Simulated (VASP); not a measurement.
Input of a VASP 6.6.1 run:

File INCAR:

```
PREC     = Accurate       # precision mode
ENCUT    = 520            # plane-wave cutoff, eV
EDIFF    = 1E-6           # SCF threshold, eV
ISMEAR   = 0              # smearing method
SIGMA    = 0.1            # smearing width, eV
LREAL    = False          # projectors in reciprocal space
LASPH    = True           # aspherical terms in the spheres
NELM     = 60             # most SCF steps
ALGO     = Fast           # electronic algorithm
ISIF     = 2              # what is computed and relaxed
LWAVE    = False          # write WAVECAR
LCHARG   = True           # write CHGCAR
GGA      = PE             # functional
LELF     = True           # ELF
LVHAR    = True         
NBANDS   = 17             # bands
```

The input KPOINTS:

```
Automatic mesh
0
Gamma
  4 4 4
```

The input POSCAR:

```
CsAu
1.0
    4.2828545600      0.0000000000      0.0000000000
    0.0000000000      4.2828545600      0.0000000000
    0.0000000000      0.0000000000      4.2828545600
Cs Au
1 1
Direct
    0.0000000000      0.0000000000      0.0000000000
    0.5000000000      0.5000000000      0.5000000000
```

Potentials or basis: VASP PAW PBE potentials, release 64 (Cs_sv, Au).

Launch:

```console
$ cat potpaw_PBE.64/Cs_sv/POTCAR potpaw_PBE.64/Au/POTCAR > POTCAR
$ mpirun -np 1 vasp_std > vasp.out
```

Task: Estimate the pressure.

Result: 0.9 GPa.

Task: Estimate the band gap on the k mesh.

Result: 0.97 eV, indirect (least direct gap 1.60 eV).

Caveat: spin-orbit coupling is left out, which moves the levels of the heavy elements. Expect the measured gap to be larger: semilocal functionals such as PBE lack the derivative discontinuity.

Run time: the PBE single point behind this (2 atoms in its input) took 12 s on one MPI rank of Intel Xeon Platinum 8559C (Emerald Rapids). The host was shared, so the time is rough.
